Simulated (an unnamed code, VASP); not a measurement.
# AlGa3As4 (Al0.22Ga0.78As, zincblende alloy): VASP beside the unnamed code, part 2 of 3

Aim: how closely do two programs agree when they are given the same cell, functional and k mesh? The cell is invented: As first built, before any earlier steps moved the atoms or strained the cell (in the runner's words): 1x2x2 conventional cells of the GaAs type (32 atoms: 4 Al, 12 Ga, 16 As); Ga/Al share their sites, the best of 600 random draws by like-pair counts in two shells; start lattice by linear mixing of the end members' cells; atoms moved at random by 0.02 A. It may not be a known or stable phase. The structure shown is the start of the unnamed-code relaxation below; VASP solves that cell, so the two are compared at the walk's first step.

VASP 6.6.1 and the unnamed code.

So far: The structure; the unnamed code: relaxation, PBEsol.

## (3) VASP: single point, PBEsol, start cell

Level of this step: PBEsol; plane waves and PAW (Al, Ga_d, As); invented cell (VASP).

The same cell, functional and mesh now go to VASP, with its own data sets.

Lines of VASP's logs that name or quote its potential files are left out.

INCAR

```
SYSTEM = AlGa3As4
PREC = Accurate
ENCUT = 400
EDIFF = 1E-06
NELM = 120
ISMEAR = 0
SIGMA = 0.01
LREAL = Auto
ALGO = Normal
GGA = PS
NBANDS = 148
LORBIT = 11
LWAVE = .FALSE.
LCHARG = .FALSE.
ISIF = 2
ISYM = 0
LASPH = .TRUE.
GGA_COMPAT = .FALSE.
EFERMI = MIDGAP
KPAR = 4
```

POSCAR

```
AlGa3As4
1.0
    5.6552600000      0.0000000000      0.0000000000
    0.0000000000     11.3105200000      0.0000000000
    0.0000000000      0.0000000000     11.3105200000
Al Ga As
4 12 16
Direct
    0.9905822190      0.0010698005      0.9995561654
    0.9946845945      0.2512262920      0.2499089343
    0.5104274605      0.9960726828      0.7485774306
    0.5001715217      0.7493201020      0.0011493724
    0.5031422074      0.0008487673      0.2501211262
    0.4975544891      0.2503156354      0.0015825974
    0.0004243837      0.9962937159      0.5029919049
    0.9982564904      0.2515622624      0.7491167515
    0.5038318309      0.2494315027      0.5026470931
    0.0046328551      0.4988718467      0.9948525797
    0.0012377857      0.7482591428      0.2517390889
    0.5013562595      0.4993492784      0.2483263369
    0.9970187047      0.5026028865      0.5017099125
    0.9992467190      0.7505755704      0.7516365295
    0.4993581197      0.4968118177      0.7529538872
    0.4988806881      0.7489310836      0.5000565845
    0.2466376435      0.1230889473      0.3754115637
    0.2475217762      0.3757740581      0.1257325039
    0.7570474213      0.1245477662      0.1251843417
    0.7481353642      0.3771267811      0.3758889954
    0.2514119598      0.1283672192      0.8755388788
    0.2510229415      0.3727061178      0.6219431114
    0.7482414602      0.1252108656      0.6231013251
    0.7466853867      0.3763664270      0.8740270120
    0.2479992078      0.6244275241      0.3731039775
    0.2531271772      0.8775723839      0.1268818763
    0.7555267132      0.6215540930      0.1266431605
    0.7496207071      0.8774839707      0.3738996969
    0.2529857160      0.6282116118      0.8761489304
    0.2506162405      0.8747873661      0.6260189629
    0.7495146112      0.6230305945      0.6261957894
    0.7560925581      0.8758129600      0.8770242217
```

KPOINTS

```
Points of the shifted mesh
12
Reciprocal
 0.0000000000  0.2500000000  0.2500000000 1
 0.0000000000  0.2500000000  0.7500000000 1
 0.0000000000  0.7500000000  0.2500000000 1
 0.0000000000  0.7500000000  0.7500000000 1
 0.3333333333  0.2500000000  0.2500000000 1
 0.3333333333  0.2500000000  0.7500000000 1
 0.3333333333  0.7500000000  0.2500000000 1
 0.3333333333  0.7500000000  0.7500000000 1
 0.6666666667  0.2500000000  0.2500000000 1
 0.6666666667  0.2500000000  0.7500000000 1
 0.6666666667  0.7500000000  0.2500000000 1
 0.6666666667  0.7500000000  0.7500000000 1
```

Potentials, in the order of the species: Al, Ga_d and As (PBE family, release 64).

The run is started by

```console
$ mpirun -np 4 vasp_std
```

Numbers of over 12 decimals in the logs are rounded to 6 here.

Log:

```text
[banner, memory and clock lines left out]
running    4 mpi-ranks, on    1 nodes
[...]
|                                                                             |
|               ----> ADVICE to this user running VASP <----                  |
|                                                                             |
|     You enforced a specific xc type in the INCAR file but a different       |
|     [... a line on the potential file left out ...]
|     I HOPE YOU KNOW WHAT YOU ARE DOING!                                     |
|                                                                             |

 LDA part: xc-table for (Slater+PW92), standard interpolation
 POSCAR, INCAR and KPOINTS ok, starting setup
[...]
entering main loop
       N       E                     dE             d eps       ncg     rms          rms(c)
DAV:   1     0.247258282981E+04    0.24726E+04   -0.84924E+04  3560   0.183E+03
DAV:   2     0.347328046373E+03   -0.21253E+04   -0.20695E+04  3944   0.525E+02
DAV:   3    -0.991561599389E+02   -0.44648E+03   -0.41219E+03  4256   0.182E+02
DAV:   4    -0.150015526154E+03   -0.50859E+02   -0.49982E+02  4496   0.580E+01
[...]
DAV:  14    -0.149028750353E+03   -0.90934E-05   -0.14459E-04  4336   0.693E-02    0.876E-03
DAV:  15    -0.149028749754E+03    0.59960E-06   -0.14204E-05  4168   0.702E-02    0.256E-03
DAV:  16    -0.149028750477E+03   -0.72345E-06   -0.90785E-06  3488   0.183E-02
   1 F= -.14902875E+03 E0= -.14902875E+03  d E =0.000000E+00
```

From OUTCAR (step 3):

```text
  Total        1.8610515      2.0904462      2.1198229     -0.4233637      0.6128133      1.3005447
  in kB        4.1214615      4.6294762      4.6945335     -0.9375759      1.3571287      2.8801702
  external PRESSURE =       4.4818237 kB  Pullay stress =       0.0000000 kB

 POSITION                                       TOTAL-FORCE (eV/Angst)
 -----------------------------------------------------------------------------------
      5.60200      0.01210     11.30550         0.962363      0.100580      0.082351
      5.62520      2.84150      2.82660         0.281010     -0.023103      0.267743
      2.88660     11.26610      8.46680        -0.459839      0.507222      0.246896
      2.82860      8.47520      0.01300         0.255396      0.149305      0.373721
      2.84540      0.00960      2.82900        -0.135964      0.218963      0.040767
      2.81380      2.83120      0.01790         0.167884      0.035157      0.102404
      0.00240     11.26860      5.68910        -0.007674      0.312852     -0.288328
      5.64540      2.84530      8.47290         0.053019     -0.102171     -0.027198
      2.84930      2.82120      5.68520        -0.248766     -0.081966     -0.617009
      0.02620      5.64250     11.25230        -0.087794      0.109109      0.327584
      0.00700      8.46320      2.84730        -0.048777      0.336212     -0.174673
      2.83530      5.64790      2.80870        -0.131426      0.034171      0.147502
      5.63840      5.68470      5.67460         0.267726     -0.211301     -0.215394
      5.65100      8.48940      8.50140         0.064647     -0.127399     -0.210597
[...]
-----------------------------------------------------------------------------------
    total drift:                               -0.027649      0.003956      0.008320

  FREE ENERGIE OF THE ION-ELECTRON SYSTEM (eV)
  ---------------------------------------------------
  free  energy   TOTEN  =      -149.0287504773 eV

  energy  without entropy=     -149.0287504773  energy(sigma->0) =     -149.02875048

[... 3 further parts left out ...]
[key lines of the parts left out:]
E-fermi :   4.4634
```

The gap is read on the k-mesh alone, so it is an upper bound where the band edges lie off the mesh. The PAW data sets were made with PBE, which is usual practice but a small mismatch for other functionals.

## (4) Comparison

Known differences besides the potentials themselves: fixed occupations in the unnamed code, narrow Gaussian smearing in VASP; the data sets hold 408 valence electrons in the unnamed code (on its default PAW (the set named soft_2) files) and 248 in VASP; the cutoff is 420 eV in the unnamed code and 400 eV in VASP (PREC = Accurate, projectors in real space); the unnamed code makes its cores anew for this functional, VASP keeps those of its PBE data sets. Total energies have different zeros and are not compared.

Forces on 9 of the 32 atoms, those with the largest forces and the largest differences (eV/Å; atoms numbered as in POSCAR):

```csv
atom,"unnamed code x, y, z","VASP x, y, z"
Al1,"0.952, 0.101, 0.082","0.962, 0.101, 0.082"
Al3,"-0.456, 0.504, 0.244","-0.460, 0.507, 0.247"
Ga9,"-0.249, -0.083, -0.613","-0.249, -0.082, -0.617"
Ga15,"-0.327, 0.291, -0.406","-0.328, 0.294, -0.410"
As19,"-0.605, 0.239, 0.024","-0.621, 0.238, 0.023"
As20,"-0.027, -0.145, 0.088","-0.036, -0.134, 0.098"
As21,"-0.041, -0.529, -0.239","-0.040, -0.527, -0.242"
As29,"-0.048, -0.304, -0.279","-0.055, -0.315, -0.283"
As32,"-0.378, -0.383, -0.128","-0.379, -0.392, -0.135"
```

The forces differ by 4.5 meV/Å r.m.s., which is 1.7 % of the r.m.s. force of 0.265 eV/Å (both taken over all components).

## (5) the unnamed code: relaxation, LDA

The two programs are compared at the cell with which this relaxation starts, whose forces are those of its first step.

The structure compared here is the start of the unnamed-code relaxation; VASP solves that cell, so the two are compared at the walk's first step.

input.yaml

```yaml
crystal:
  lattice:
    - [5.65526, 0.0, 0.0]
    - [0.0, 11.31052, 0.0]
    - [0.0, 0.0, 11.31052]
  atoms:
    - { symbol: Al, position: [0.99058, 0.00107, 0.99956] }
    - { symbol: Al, position: [0.99468, 0.25123, 0.24991] }
    - { symbol: Al, position: [0.51043, 0.99607, 0.74858] }
    - { symbol: Al, position: [0.50018, 0.74932, 0.00115] }
    - { symbol: Ga, position: [0.50315, 0.00085, 0.25012] }
    - { symbol: Ga, position: [0.49755, 0.25032, 0.00158] }
    - { symbol: Ga, position: [0.00043, 0.99629, 0.50299] }
    - { symbol: Ga, position: [0.99825, 0.25156, 0.74912] }
    - { symbol: Ga, position: [0.50384, 0.24943, 0.50265] }
    - { symbol: Ga, position: [0.00464, 0.49887, 0.99485] }
    - { symbol: Ga, position: [0.00124, 0.74826, 0.25174] }
    - { symbol: Ga, position: [0.50135, 0.49935, 0.24833] }
    - { symbol: Ga, position: [0.99701, 0.5026, 0.50171] }
    - { symbol: Ga, position: [0.99925, 0.75058, 0.75164] }
    - { symbol: Ga, position: [0.49936, 0.49681, 0.75295] }
    - { symbol: Ga, position: [0.49888, 0.74893, 0.50006] }
    - { symbol: As, position: [0.24664, 0.12309, 0.37541] }
    - { symbol: As, position: [0.24752, 0.37577, 0.12573] }
    - { symbol: As, position: [0.75704, 0.12455, 0.12518] }
    - { symbol: As, position: [0.74813, 0.37713, 0.37589] }
    - { symbol: As, position: [0.25141, 0.12837, 0.87554] }
    - { symbol: As, position: [0.25102, 0.37271, 0.62194] }
    - { symbol: As, position: [0.74825, 0.12521, 0.6231] }
    - { symbol: As, position: [0.74668, 0.37637, 0.87403] }
    - { symbol: As, position: [0.248, 0.62443, 0.3731] }
    - { symbol: As, position: [0.25312, 0.87757, 0.12688] }
    - { symbol: As, position: [0.75552, 0.62155, 0.12664] }
    - { symbol: As, position: [0.74962, 0.87748, 0.3739] }
    - { symbol: As, position: [0.25298, 0.62821, 0.87615] }
    - { symbol: As, position: [0.25061, 0.87479, 0.62602] }
    - { symbol: As, position: [0.74951, 0.62303, 0.6262] }
    - { symbol: As, position: [0.7561, 0.87581, 0.87702] }
kpoints:
  mp_grid: { grid: [3, 2, 2], shift: [0.0, 0.5, 0.5] }
hamiltonian:
  xc: lda
scf:
  occupations: { method: fixed }
output:
  forces: true
  stress: true
relax:
  f_tol: 0.02
  max_steps: 45
  cell: { stress_tol: 0.1 }
```

The run is started by

```console
$ dft run input.yaml --threads 8 --pin off --max-ram 15360MiB --backend cpu --events-out ev --progress --plain --runs-dir out
```

Log:

```text
[...]
Crystal: 32 atoms, lattice volume = 723.465 Å³
Basis set: ecut = 420 eV, 14199 PW (Γ)
Bands: 245, of which v1, the nominal top of the filled ones, is band 204 counted from 1 (203 counted from 0)
Symmetry: 1 space group operations
[...]
k-points: 6 of 12 (time reversal used)
[...]
- { symbol: As, position: [0.250465, 0.375112, 0.625219] }
    - { symbol: As, position: [0.751592, 0.125218, 0.624905] }
    - { symbol: As, position: [0.750400, 0.374901, 0.875226] }
[...]
- { symbol: As, position: [0.249858, 0.624560, 0.874991] }
    - { symbol: As, position: [0.249952, 0.874590, 0.624927] }
    - { symbol: As, position: [0.749844, 0.624836, 0.625227] }
    - { symbol: As, position: [0.751186, 0.874495, 0.874886] }
[key lines of the parts left out:]
SCF converged after 6 iterations
Free energy (F): -122925.409941 eV
Fermi energy:    7.688417 eV
P = ⅓ Tr σ = -0.0045 GPa (-0.045 kbar)
```

Wall time 81 s (8 threads of Arm Neoverse V1, shared host); peak memory 4.4 GiB.

## (6) VASP: single point, LDA, start cell

The same cell, functional (in two slightly different forms) and mesh now go to VASP, with its own data sets.

INCAR: that of step 3 with these lines changed.

```diff
@@ -9,3 +9,3 @@
 ALGO = Normal
-GGA = PS
+GGA = PW92
 NBANDS = 148
```

POSCAR is that of step 3.

KPOINTS is that of step 3.

PAW data sets: Al, Ga_d and As (LDA family, release 64).

The run is started by

```console
$ mpirun -np 4 vasp_std
```

Log:

```text
[banner, memory and clock lines left out]
running    4 mpi-ranks, on    1 nodes
[...]
[... a notice as in an earlier step ...]

 LDA part: xc-table for (Slater(with rela. corr.)+PW92), standard interpolation
 POSCAR, INCAR and KPOINTS ok, starting setup
[...]
entering main loop
       N       E                     dE             d eps       ncg     rms          rms(c)
DAV:   1     0.248270239699E+04    0.24827E+04   -0.85250E+04  3560   0.183E+03
DAV:   2     0.338274672617E+03   -0.21444E+04   -0.20880E+04  3976   0.526E+02
DAV:   3    -0.106047973593E+03   -0.44432E+03   -0.41004E+03  4208   0.182E+02
DAV:   4    -0.159187707438E+03   -0.53140E+02   -0.52358E+02  4608   0.593E+01
[...]
DAV:  15    -0.157286948928E+03    0.50271E-06   -0.13639E-05  3608   0.622E-02    0.302E-03
DAV:  16    -0.157286949809E+03   -0.88104E-06   -0.10853E-05  3464   0.178E-02    0.178E-03
DAV:  17    -0.157286949922E+03   -0.11300E-06   -0.17063E-06  2528   0.932E-03
   1 F= -.15728695E+03 E0= -.15728695E+03  d E =0.000000E+00
```

From OUTCAR (step 6):

```text
  Total       -6.8370300     -6.6068628     -6.5822305     -0.3924899      0.5690793      1.1941425
  in kB      -15.1412019    -14.6314763    -14.5769260     -0.8692034      1.2602759      2.6445332
  external PRESSURE =     -14.7832014 kB  Pullay stress =       0.0000000 kB

 POSITION                                       TOTAL-FORCE (eV/Angst)
 -----------------------------------------------------------------------------------
      5.60200      0.01210     11.30550         0.934420      0.101762      0.085169
      5.62520      2.84150      2.82660         0.272635     -0.024785      0.258301
      2.88660     11.26610      8.46680        -0.446528      0.498572      0.233335
      2.82860      8.47520      0.01300         0.247284      0.142671      0.363536
      2.84540      0.00960      2.82900        -0.137442      0.206429      0.043805
      2.81380      2.83120      0.01790         0.155506      0.036822      0.092754
      0.00240     11.26860      5.68910        -0.005811      0.310380     -0.289865
      5.64540      2.84530      8.47290         0.058373     -0.097647     -0.029259
      2.84930      2.82120      5.68520        -0.244001     -0.077313     -0.597385
      0.02620      5.64250     11.25230        -0.086472      0.108862      0.329157
      0.00700      8.46320      2.84730        -0.041868      0.322306     -0.165184
      2.83530      5.64790      2.80870        -0.124580      0.034040      0.146720
      5.63840      5.68470      5.67460         0.257221     -0.208147     -0.213820
      5.65100      8.48940      8.50140         0.068396     -0.123960     -0.203660
[...]
-----------------------------------------------------------------------------------
    total drift:                               -0.028451      0.003990      0.008617

  FREE ENERGIE OF THE ION-ELECTRON SYSTEM (eV)
  ---------------------------------------------------
  free  energy   TOTEN  =      -157.2869499224 eV

  energy  without entropy=     -157.2869499224  energy(sigma->0) =     -157.28694992

[... 2 parts as in an earlier step ...]

[... 1 further part left out ...]
[key lines of the parts left out:]
E-fermi :   4.4293
```

The run ends at a pressure of -1.48 GPa, with forces up to 0.94 eV/Å.

## (7) Comparison

What differs besides the data sets and the points named for the pairs above, as far as they apply: the data sets hold 408 valence electrons in the unnamed code (on its default PAW (the set named soft_2) files) and 248 in VASP; VASP's log shows a relativistic correction to its local exchange, the unnamed code's none. Total energies have different zeros and are not compared.

Forces on 8 of the 32 atoms, those with the largest forces and the largest differences (eV/Å; atoms numbered as in POSCAR):

| atom | unnamed code x, y, z | VASP x, y, z |
| --- | --- | --- |
| Al1 | 0.922, 0.102, 0.085 | 0.934, 0.102, 0.085 |
| Al3 | -0.442, 0.495, 0.231 | -0.447, 0.499, 0.233 |
| Ga9 | -0.243, -0.077, -0.590 | -0.244, -0.077, -0.597 |
| Ga15 | -0.307, 0.282, -0.394 | -0.310, 0.287, -0.400 |
| As19 | -0.617, 0.230, 0.022 | -0.627, 0.229, 0.021 |
| As20 | -0.040, -0.130, 0.097 | -0.045, -0.123, 0.103 |
| As21 | -0.045, -0.482, -0.224 | -0.044, -0.489, -0.229 |
| As32 | -0.356, -0.380, -0.144 | -0.362, -0.386, -0.146 |

The forces differ by 3.8 meV/Å r.m.s., which is 1.5 % of the r.m.s. force of 0.258 eV/Å (both taken over all components).

## (8) the unnamed code: relaxation, PBE

The two programs are compared at the cell with which this relaxation starts, whose forces are those of its first step.

The structure compared here is the start of the unnamed-code relaxation; VASP solves that cell, so the two are compared at the walk's first step.

input.yaml

```yaml
crystal:
  lattice:
    - [5.65526, 0.0, 0.0]
    - [0.0, 11.31052, 0.0]
    - [0.0, 0.0, 11.31052]
  atoms:
    - { symbol: Al, position: [0.00126, 0.25019, 0.74835] }
    - { symbol: Al, position: [0.9999, 0.75123, 0.24762] }
    - { symbol: Al, position: [0.49838, 0.49664, 0.24772] }
    - { symbol: Al, position: [0.99349, 0.49958, 0.49776] }
    - { symbol: Ga, position: [0.00096, 0.00028, 0.99967] }
    - { symbol: Ga, position: [0.9911, 0.24905, 0.24991] }
    - { symbol: Ga, position: [0.5004, 0.99729, 0.24916] }
    - { symbol: Ga, position: [0.49654, 0.24857, 0.00188] }
    - { symbol: Ga, position: [0.99714, 0.99994, 0.50156] }
    - { symbol: Ga, position: [0.49794, 0.9998, 0.7502] }
    - { symbol: Ga, position: [0.50023, 0.24783, 0.50013] }
    - { symbol: Ga, position: [0.00481, 0.49726, 0.00152] }
    - { symbol: Ga, position: [0.50042, 0.74887, 0.00354] }
    - { symbol: Ga, position: [0.0027, 0.74788, 0.75013] }
    - { symbol: Ga, position: [0.50204, 0.49967, 0.75121] }
    - { symbol: Ga, position: [0.49976, 0.75118, 0.50254] }
    - { symbol: As, position: [0.24761, 0.12536, 0.37418] }
    - { symbol: As, position: [0.25045, 0.3729, 0.12398] }
    - { symbol: As, position: [0.74931, 0.12659, 0.12703] }
    - { symbol: As, position: [0.74532, 0.37359, 0.37614] }
    - { symbol: As, position: [0.24295, 0.12418, 0.87483] }
    - { symbol: As, position: [0.25445, 0.37622, 0.62442] }
    - { symbol: As, position: [0.7487, 0.12456, 0.62769] }
    - { symbol: As, position: [0.74849, 0.37446, 0.87562] }
    - { symbol: As, position: [0.24957, 0.62465, 0.37303] }
    - { symbol: As, position: [0.24996, 0.87422, 0.12706] }
    - { symbol: As, position: [0.75231, 0.62496, 0.12618] }
    - { symbol: As, position: [0.7488, 0.87686, 0.37499] }
    - { symbol: As, position: [0.25206, 0.62272, 0.87561] }
    - { symbol: As, position: [0.24403, 0.8714, 0.62446] }
    - { symbol: As, position: [0.74682, 0.62529, 0.62897] }
    - { symbol: As, position: [0.74706, 0.8739, 0.87536] }
kpoints:
  mp_grid: { grid: [3, 2, 2], shift: [0.0, 0.5, 0.5] }
hamiltonian:
  xc: pbe
scf:
  occupations: { method: fixed }
output:
  forces: true
  stress: true
relax:
  f_tol: 0.02
  max_steps: 45
  cell: { stress_tol: 0.1 }
```

The run is started by

```console
$ dft run input.yaml --threads 8 --pin off --max-ram 15360MiB --backend cpu --events-out ev --progress --plain --runs-dir out
```

Log:

```text
[...]
Crystal: 32 atoms, lattice volume = 723.465 Å³
Basis set: ecut = 420 eV, 14199 PW (Γ), exchange–correlation on 80×160×160 points (8 copies of the dense FFT grid, shifted against one another)
Bands: 245, of which v1, the nominal top of the filled ones, is band 204 counted from 1 (203 counted from 0)
Symmetry: 1 space group operations
[...]
- { symbol: As, position: [0.247292, 0.374491, 0.625416] }
    - { symbol: As, position: [0.749582, 0.124735, 0.625650] }
    - { symbol: As, position: [0.749553, 0.374029, 0.875091] }
[...]
- { symbol: As, position: [0.248969, 0.624275, 0.875474] }
    - { symbol: As, position: [0.248955, 0.874376, 0.625355] }
    - { symbol: As, position: [0.749669, 0.623885, 0.625051] }
    - { symbol: As, position: [0.748960, 0.874198, 0.875377] }
[key lines of the parts left out:]
SCF converged after 7 iterations
Free energy (F): -125256.685831 eV
Fermi energy:    7.098041 eV
P = ⅓ Tr σ = -0.0163 GPa (-0.163 kbar)
```

The job ended after 89 s (8 threads of Arm Neoverse V1, shared host; peak memory 4.7 GiB).

[end of part 2 of 3]

[Lines on the potential files, build, host, timing and source positions are cut from VASP's logs without a mark.]

[Logs are printed without paths, hosts, clocks, repeated set-up lines and the standing remarks that a program may print on its own settings, such as how far it seeks lower states.]

[Hosts, paths, dates, database ids (printed as entryN), source tags and the programs' standing remarks are cut or masked in the printed files.]

[VASP runs that did not converge can be left out without a line of their own.]
